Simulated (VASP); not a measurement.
## Ti3Sn: cell size against the level of theory

How much does the cell of Ti3Sn depend on the functional? The levels: LDA, PBEsol, r2SCAN, r2SCAN + rVV10, r2SCAN + D4 and rev-vdW-DF2. The start is a computed cell from the Materials Project.

Calculated with VASP 6.6.1; LDA; plane waves and PAW (Ti_sv, Sn_d), in the first sound run; inputs show where later runs differ.

Report form: the programs' logs are mostly left out.

## (1) Set-up

Before any relaxation, the start is as follows. It takes space group Cmcm (No. 63, orthorhombic). The conventional cell has a = 5.733 Å, b = 10.497 Å, c = 4.741 Å, α = 90.00°, β = 90.00°, γ = 90.00°. Nearest to Ti lie 4 Sn at 2.87 Å and 8 Ti at 2.96 to 2.99 Å. Ti has 8 Ti at 2.77 to 2.99 Å and 4 Sn at 2.93 to 3.05 Å nearest. Sn has 12 Ti at 2.87 to 3.05 Å nearest. Farther neighbours are not listed.

Coordinates:

```cif
data_structure
_symmetry_space_group_name_H-M 'P 1'
_symmetry_Int_Tables_number 1
_cell_length_a 5.9803
_cell_length_b 5.9803
_cell_length_c 4.7414
_cell_angle_alpha 90.000
_cell_angle_beta 90.000
_cell_angle_gamma 122.720
_cell_volume 142.66
loop_
_atom_site_label
_atom_site_type_symbol
_atom_site_fract_x
_atom_site_fract_y
_atom_site_fract_z
_atom_site_occupancy
Ti1 Ti 0.17907 0.82093 0.75000 1
Ti2 Ti 0.82093 0.17907 0.25000 1
Ti3 Ti 0.16799 0.31440 0.75000 1
Ti4 Ti 0.31440 0.16799 0.25000 1
Ti5 Ti 0.83201 0.68560 0.25000 1
Ti6 Ti 0.68560 0.83201 0.75000 1
Sn7 Sn 0.66730 0.33270 0.75000 1
Sn8 Sn 0.33270 0.66730 0.25000 1
```

## (2) Relaxation with LDA

The start need not lie at this functional's minimum. ISIF = 3 frees volume, shape and positions, and EDIFFG sets the threshold on forces and stress at which the search stops. LDA, the lowest rung, knows the local density alone.

Contents of INCAR:

```
SYSTEM = Ti3Sn
PREC = Accurate
ENCUT = 520
EDIFF = 1E-06
NELM = 100
ISMEAR = -1
SIGMA = 0.05
LREAL = .FALSE.
ALGO = Normal
GGA = CA
NBANDS = 62
LASPH = .TRUE.
LORBIT = 11
LWAVE = .FALSE.
LCHARG = .FALSE.
KPAR = 8
IBRION = 2
NSW = 60
ISIF = 3
EDIFFG = -0.01
```

Contents of POSCAR:

```
Ti3Sn
1.0
    2.8663782700     -5.2485497200      0.0000000000
    2.8663782700      5.2485497200      0.0000000000
    0.0000000000      0.0000000000      4.7414388800
Ti Sn
6 2
Direct
    0.1790675500      0.8209324500      0.7500000000
    0.8209324500      0.1790675500      0.2500000000
    0.1679894900      0.3144041700      0.7500000000
    0.3144041700      0.1679894900      0.2500000000
    0.8320105100      0.6855958300      0.2500000000
    0.6855958300      0.8320105100      0.7500000000
    0.6673000700      0.3326999300      0.7500000000
    0.3326999300      0.6673000700      0.2500000000
```

Contents of KPOINTS:

```
Automatic mesh
0
Gamma
4 4 4
0 0 0
```

The projector-augmented-wave data sets are Ti_sv and Sn_d (PBE family, release 64).

Launch:

```bash
mpirun -np 8 vasp_std
```

Wall time 4 min (8 MPI ranks of Intel Xeon Platinum 8175M at 2.50GHz (Skylake/Cascade Lake), shared host); peak memory 3 GiB; 23 min of CPU time.

The k-mesh is coarse for a metal. The PAW data sets were made with PBE, though LDA sets exist; this is a small mismatch. The run keeps the 8 symmetry operations of its start, so it cannot find a distortion of lower symmetry.

The steps of the relaxation:

```
step  energy less that of the first step (eV)  largest force (eV/Å)  pressure (GPa)  volume (Å³)
   1                                   0.0000                0.1097           -7.16       142.66
   2                                   0.0024                0.0657            8.75       126.83
   3                                  -0.1949                0.0636           -0.08       134.47
   4                                  -0.1949                0.0626            0.07       134.31
   5                                  -0.1956                0.0350            0.08       134.32
   6                                  -0.1959                0.0122            0.08       134.32
   7                                  -0.1959                0.0082           -0.06       134.49
```

```
conventional cell, symmetrised  before   after  change
                         a (Å)   5.733   5.625  -1.9 %
                         b (Å)  10.497  10.289  -2.0 %
                         c (Å)   4.741   4.647  -2.0 %
              volume (Å³/atom)   17.83   16.81  -5.7 %
```

Final coordinates:

```cif
data_structure
_symmetry_space_group_name_H-M 'P 1'
_symmetry_Int_Tables_number 1
_cell_length_a 5.8633
_cell_length_b 5.8633
_cell_length_c 4.6471
_cell_angle_alpha 90.000
_cell_angle_beta 90.000
_cell_angle_gamma 122.670
_cell_volume 134.49
loop_
_atom_site_label
_atom_site_type_symbol
_atom_site_fract_x
_atom_site_fract_y
_atom_site_fract_z
_atom_site_occupancy
Ti1 Ti 0.17822 0.82178 0.75000 1
Ti2 Ti 0.82178 0.17822 0.25000 1
Ti3 Ti 0.16685 0.31319 0.75000 1
Ti4 Ti 0.31319 0.16685 0.25000 1
Ti5 Ti 0.83315 0.68681 0.25000 1
Ti6 Ti 0.68681 0.83315 0.75000 1
Sn7 Sn 0.66730 0.33270 0.75000 1
Sn8 Sn 0.33270 0.66730 0.25000 1
```

Numbers from this step:

```
electrons                       : 100
bands                           : 62
irreducible k-points            : 21
symmetry operations             : 8
free energy (TOTEN)             : -63.5297 eV
energy at zero smearing         : -63.5071 eV
Fermi energy                    : 9.806 eV
pressure                        : -0.06059 GPa
metallic                        : yes
SCF cycles over all ionic steps : 72
```

It ends with a largest force of 0.008 eV/Å and a pressure of -0.06 GPa. The conventional cell has a = 5.625, b = 10.289 and c = 4.647 Å.

## (3) Relaxation with PBEsol

This step: PBEsol; plane waves and PAW (Ti_sv, Sn_d) (VASP 6.6.1).

PBEsol restores the gradient expansion of exchange and is tuned for the cells of solids.

Edit INCAR of step 2 so:

```diff
@@ -9,3 +9,3 @@
 ALGO = Normal
-GGA = CA
+GGA = PS
 NBANDS = 62
```

POSCAR is that of step 2.

KPOINTS is that of step 2.

Launch:

```bash
mpirun -np 8 vasp_std
```

The job ended after 6 min (8 MPI ranks; peak memory 3.4 GiB).

The PAW data sets were made with PBE, which is usual practice but a small mismatch for other functionals.

Relaxation path:

```
step  energy less that of the first step (eV)  largest force (eV/Å)  pressure (GPa)  volume (Å³)
   1                                   0.0000                0.0973           -3.51       142.66
   2                                  -0.0048                0.0454            3.71       134.75
   3                                  -0.0472                0.0718            0.01       138.52
   4                                  -0.0472                0.0714            0.08       138.44
   5                                  -0.0478                0.0519            0.08       138.45
   6                                  -0.0483                0.0229            0.08       138.46
   7                                  -0.0484                0.0154           -0.11       138.68
   8                                  -0.0484                0.0167           -0.11       138.65
   9                                  -0.0485                0.0094           -0.08       138.61
```

```
conventional cell, symmetrised  before   after  change
                         a (Å)   5.733   5.694  -0.7 %
                         b (Å)  10.497  10.382  -1.1 %
                         c (Å)   4.741   4.689  -1.1 %
              volume (Å³/atom)   17.83   17.33  -2.8 %
```

The atoms that moved most (Å, as changes of fractional coordinates times the final cell):

```
atom     dx      dy     dz  length
 Ti1  0.000   0.015  0.000   0.015
 Ti2  0.000  -0.015  0.000   0.015
```

Final coordinates:

```xyz
8
Lattice="2.8470 -5.1911 0.0000 2.8470 5.1911 0.0000 0.0000 0.0000 4.6894" Properties=species:S:1:pos:R:3 pbc="T T T"
Ti    2.8470    3.3469    3.5171
Ti    2.8470   -3.3469    1.1724
Ti    1.3714    0.7638    3.5171
Ti    1.3714   -0.7638    1.1724
Ti    4.3226   -0.7638    1.1724
Ti    4.3226    0.7638    3.5171
Sn    2.8470   -1.7360    3.5171
Sn    2.8470    1.7360    1.1724
```

Numbers from this step:

```yaml
free_energy_toten: -61.4150 eV
energy_at_zero_smearing: -61.3918 eV
fermi_energy: 9.645 eV
pressure: -0.07674 GPa
scf_cycles_over_all_ionic_steps: 88
```

It ends at 17.33 Å³/atom, -2.8 % from the start, with -0.08 GPa left. The conventional cell has a = 5.694, b = 10.382 and c = 4.689 Å.

## (4) Relaxation with r2SCAN

This step: r2SCAN; plane waves and PAW (Ti_sv, Sn_d) (VASP 6.6.1).

r2SCAN adds the kinetic-energy density, costs more than a GGA and is run with LASPH.

Edit INCAR of step 3 so:

```diff
@@ -9,5 +9,5 @@
 ALGO = Normal
-GGA = PS
+METAGGA = R2SCAN
+LASPH = .TRUE.
 NBANDS = 62
-LASPH = .TRUE.
 LORBIT = 11
```

POSCAR is that of step 3.

KPOINTS is that of step 3.

Launch:

```bash
mpirun -np 8 vasp_std
```

Run time: 12 min. Hardware: 8 MPI ranks; peak memory 3.4 GiB; 67 min of CPU time.

Relaxation path:

```
step  energy less that of the first step (eV)  largest force (eV/Å)  pressure (GPa)  volume (Å³)
   1                                   0.0000                0.0345            0.11       142.66
   2                                  -0.0003                0.0215           -0.11       142.91
   3                                  -0.0003                0.0213           -0.11       142.91
   4                                  -0.0005                0.0206           -0.01       142.79
   5                                  -0.0005                0.0212            0.03       142.74
   6                                  -0.0006                0.0104            0.03       142.76
   7                                  -0.0006                0.0047            0.02       142.76
```

```
conventional cell, symmetrised  before   after  change
                         a (Å)   5.733   5.742  +0.2 %
                         b (Å)  10.497  10.490  -0.1 %
                         c (Å)   4.741   4.741  -0.0 %
              volume (Å³/atom)   17.83   17.85  +0.1 %
```

Final coordinates:

```cif
data_structure
_symmetry_space_group_name_H-M 'P 1'
_symmetry_Int_Tables_number 1
_cell_length_a 5.9793
_cell_length_b 5.9793
_cell_length_c 4.7406
_cell_angle_alpha 90.000
_cell_angle_beta 90.000
_cell_angle_gamma 122.613
_cell_volume 142.76
loop_
_atom_site_label
_atom_site_type_symbol
_atom_site_fract_x
_atom_site_fract_y
_atom_site_fract_z
_atom_site_occupancy
Ti1 Ti 0.17859 0.82141 0.75000 1
Ti2 Ti 0.82141 0.17859 0.25000 1
Ti3 Ti 0.16831 0.31554 0.75000 1
Ti4 Ti 0.31554 0.16831 0.25000 1
Ti5 Ti 0.83169 0.68446 0.25000 1
Ti6 Ti 0.68446 0.83169 0.75000 1
Sn7 Sn 0.66729 0.33271 0.75000 1
Sn8 Sn 0.33271 0.66729 0.25000 1
```

It ends at 17.85 Å³/atom, +0.1 % from the start, with 0.02 GPa left. The conventional cell has a = 5.742, b = 10.490 and c = 4.741 Å.

## (5) Relaxation with r2SCAN + rVV10

This step: r2SCAN with rVV10; plane waves and PAW (Ti_sv, Sn_d) (VASP 6.6.1).

LUSE_VDW switches on a nonlocal correlation term for dispersion.

Edit INCAR of step 4 so:

```diff
@@ -10,2 +10,6 @@
 METAGGA = R2SCAN
+LUSE_VDW = .TRUE.
+IVDW_NL = 2
+BPARAM = 11.95
+CPARAM = 0.0093
 LASPH = .TRUE.
```

POSCAR is that of step 4.

KPOINTS is that of step 4.

Launch:

```bash
mpirun -np 8 vasp_std
```

The job ended after 31 min (8 MPI ranks).

The run was stopped at its time limit, by a STOPCAR file.

By then 5 ionic steps had been finished.

More ranks or a longer limit would be the way on, or going on from the last geometry.

## (6) Relaxation with r2SCAN + D4

This step: r2SCAN with D4; plane waves and PAW (Ti_sv, Sn_d) (VASP 6.6.1).

A dispersion term adds the long-range attraction that semilocal functionals lack. D4 lets the coefficients depend on atomic charges too.

Edit INCAR of step 5 so:

```diff
@@ -10,6 +10,7 @@
 METAGGA = R2SCAN
-LUSE_VDW = .TRUE.
-IVDW_NL = 2
-BPARAM = 11.95
-CPARAM = 0.0093
+IVDW = 13
+VDW_S6 = 1
+VDW_S8 = 0.6018749
+VDW_A1 = 0.51559235
+VDW_A2 = 5.77342911
 LASPH = .TRUE.
```

POSCAR is that of step 5.

KPOINTS is that of step 5.

Launch:

```bash
mpirun -np 8 vasp_std
```

Run time: 16 min. Hardware: 8 MPI ranks; peak memory 3.4 GiB.

Dispersion corrections of this kind ignore metallic screening and tend to overbind metals.

It ends at 17.73 Å³/atom, -0.6 % from the start, with -0.01 GPa left. The conventional cell has a = 5.729, b = 10.468 and c = 4.731 Å. Against plain r2SCAN, the dispersion term moves a by -0.2 %, b by -0.2 % and c by -0.2 %.

## (7) Relaxation with rev-vdW-DF2

This step: rev-vdW-DF2; plane waves and PAW (Ti_sv, Sn_d) (VASP 6.6.1).

rev-vdW-DF2 revises the exchange of vdW-DF2 for solids.

Edit INCAR of step 6 so:

```diff
@@ -9,8 +9,8 @@
 ALGO = Normal
-METAGGA = R2SCAN
-IVDW = 13
-VDW_S6 = 1
-VDW_S8 = 0.6018749
-VDW_A1 = 0.51559235
-VDW_A2 = 5.77342911
+GGA = MK
+AGGAC = 0
+LUSE_VDW = .TRUE.
+PARAM1 = 0.1234
+PARAM2 = 0.711357
+ZAB_VDW = -1.8867
 LASPH = .TRUE.
```

POSCAR is that of step 6.

KPOINTS is that of step 6.

Launch:

```bash
mpirun -np 8 vasp_std
```

Wall time 25 min (8 MPI ranks); peak memory 6.6 GiB.

It ends at 17.63 Å³/atom, -1.1 % from the start, with -0.04 GPa left. The conventional cell has a = 5.726, b = 10.442 and c = 4.719 Å.

## (8) The cells as a table

This step: relaxed cells at several levels; plane waves and PAW (VASP 6.6.1).

No new run; the numbers come from the runs before.

Lengths are those of the conventional cell; cost is the wall time of each run, as given at its step, times its ranks, without the set-up around it. Results by level, by row:

```
      level  volume (Å³/atom)  change from the start (%)  a (Å)  b (Å)  c (Å)  cost (core minutes)
        LDA             16.81                       -5.7  5.625  10.29  4.647                 31.6
     PBEsol             17.33                       -2.8  5.694  10.38  4.689                 47.6
     r2SCAN             17.85                        0.1  5.742  10.49  4.741                 99.9
r2SCAN + D4             17.73                       -0.6  5.729  10.47  4.731                  125
rev-vdW-DF2             17.63                       -1.1  5.726  10.44  4.719                  204
```

## (9) What came out

```json
{"volume, LDA": "16.81 Å³/atom", "volume, PBEsol": "17.33 Å³/atom", "volume, r2SCAN": "17.85 Å³/atom", "volume, r2SCAN + D4": "17.73 Å³/atom", "volume, rev-vdW-DF2": "17.63 Å³/atom"}
```

What this shows: For Ti3Sn the levels give volumes between 16.81 Å³/atom (LDA) and 17.85 Å³/atom (r2SCAN), a spread of 6.2 %, while the cost of the finished runs spans a factor of 6.4. The costs hold the number of ionic steps as well as the price of the functional. Adding D4 to r2SCAN changes the volume by -0.6 % (a by -0.2 %, b by -0.2 % and c by -0.2 %). Pairwise corrections of the D and TS kind ignore the screening in a metal, so they may overbind here. Within 0.02 Å all end in space group Cmcm; the runs can't lower the symmetry of the start. The k-sampling is coarse for a metal, so the Fermi level, pressures and the shape of the cell carry errors. Not obtained: r2SCAN + rVV10, because the run hit its time limit. Each is a single relaxation on the plane waves of the start cell, so larger changes of volume carry a basis-set error that was not tested here. Zero-point and thermal expansion are not included.

[Lines on the potential files, build, host, timing and source positions are cut from VASP's logs without a mark.]

[Logs are printed without paths, hosts, clocks, repeated set-up lines and the standing remarks that a program may print on its own settings, such as how far it seeks lower states.]

[Hosts, paths, dates, database ids (printed as entryN), source tags and the programs' standing remarks are cut or masked in the printed files.]

[A measured line is paired with the nearest computed mode of its activity, which favours agreement.]

[In band tables of VASP the shares of atoms and orbitals are scaled to a sum of 1 inside the atoms' spheres.]
